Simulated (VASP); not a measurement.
Crystal: NaMgCu2O3.

```xyz
7
Lattice="5.3351 0.0000 0.0000 0.0000 2.9983 0.0000 -2.3670 0.0000 5.2517" Properties=species:S:1:pos:R:3 pbc="T T T"
Cu    0.2694    0.0000    4.2112
Cu    2.8427    0.0000    1.5940
Mg   -0.0747    1.4992    1.4041
Na    3.0911    1.4992    4.0149
O     4.1288    0.0000    0.0320
O    -0.8878    0.0000    2.6926
O     1.2295    0.0000    0.7592
```

The cell comes from a database or a generator and needn't be the stable form of this composition.

| Property | Result |
| --- | --- |
| Program | VASP 6.6.1 |
| Task | single point |
| Functional | PBE |
| Potentials or basis | VASP PAW PBE potentials, release 64 (Cu, Mg, Na_pv, O) |
| Cutoff | 520 eV |
| k mesh | 6 × 9 × 5 |
| Occupations | fermi-dirac, width 0.05 eV |
| Spin | no spin polarisation |

On this cell: pressure 0.7 GPa; largest force 0.193 eV/Å; band gap on the k mesh none (metal or under the smearing width).

The same run follows on a disturbed copy (atoms moved at random, drawn with an rms of 0.05 Å):

```
CELL_PARAMETERS angstrom
5.33510 0.00000 0.00000
0.00000 2.99830 0.00000
-2.36697 0.00000 5.25174
ATOMIC_POSITIONS crystal
Cu 0.39699 0.98805 0.80038
Cu 0.66680 0.98109 0.30762
Mg 0.09766 0.49751 0.25697
Na 0.92226 0.50015 0.77047
O 0.78022 0.99480 0.00353
O 0.06848 0.00668 0.51547
O 0.29980 0.00239 0.15236
```

Task: What does the disturbed cell give?

Result: The energy (extrapolated to zero smearing) moves by +12.6 meV/atom; pressure 0.9 GPa; largest force 1.171 eV/Å; band gap on the k mesh none (metal or under the smearing width).

Forces in eV/Å, atoms in the order of the input:
```
Cu   0.936  0.101  0.696
Cu   0.787  0.215  0.133
Mg  -0.134  0.061  0.370
Na   0.027 -0.051 -0.286
O   -0.498 -0.058  0.098
O   -0.708 -0.140 -0.587
O   -0.410 -0.127 -0.424
```

Stress tensor (GPa, compression positive):
```
 0.93 -0.37  0.10
-0.37  0.20 -0.11
 0.10 -0.11  1.61
```

Caveats: an odd number of electrons without spin polarisation forces a metal; a magnetic or distorted state may lie lower; the run has no spin polarisation; semilocal functionals often make such compounds metallic where correlation or magnetic order opens a gap, which also shifts bond lengths.

Of two timed runs behind this (PBE single point; inputs of 7 atoms), the shorter took 2 min of wall time and the longer 3.9 min, on one MPI rank of Intel Xeon 6975P-C (Granite Rapids). Launch command: `mpirun -np 1 vasp_std > vasp.out`. The hosts were shared, so the times are rough.
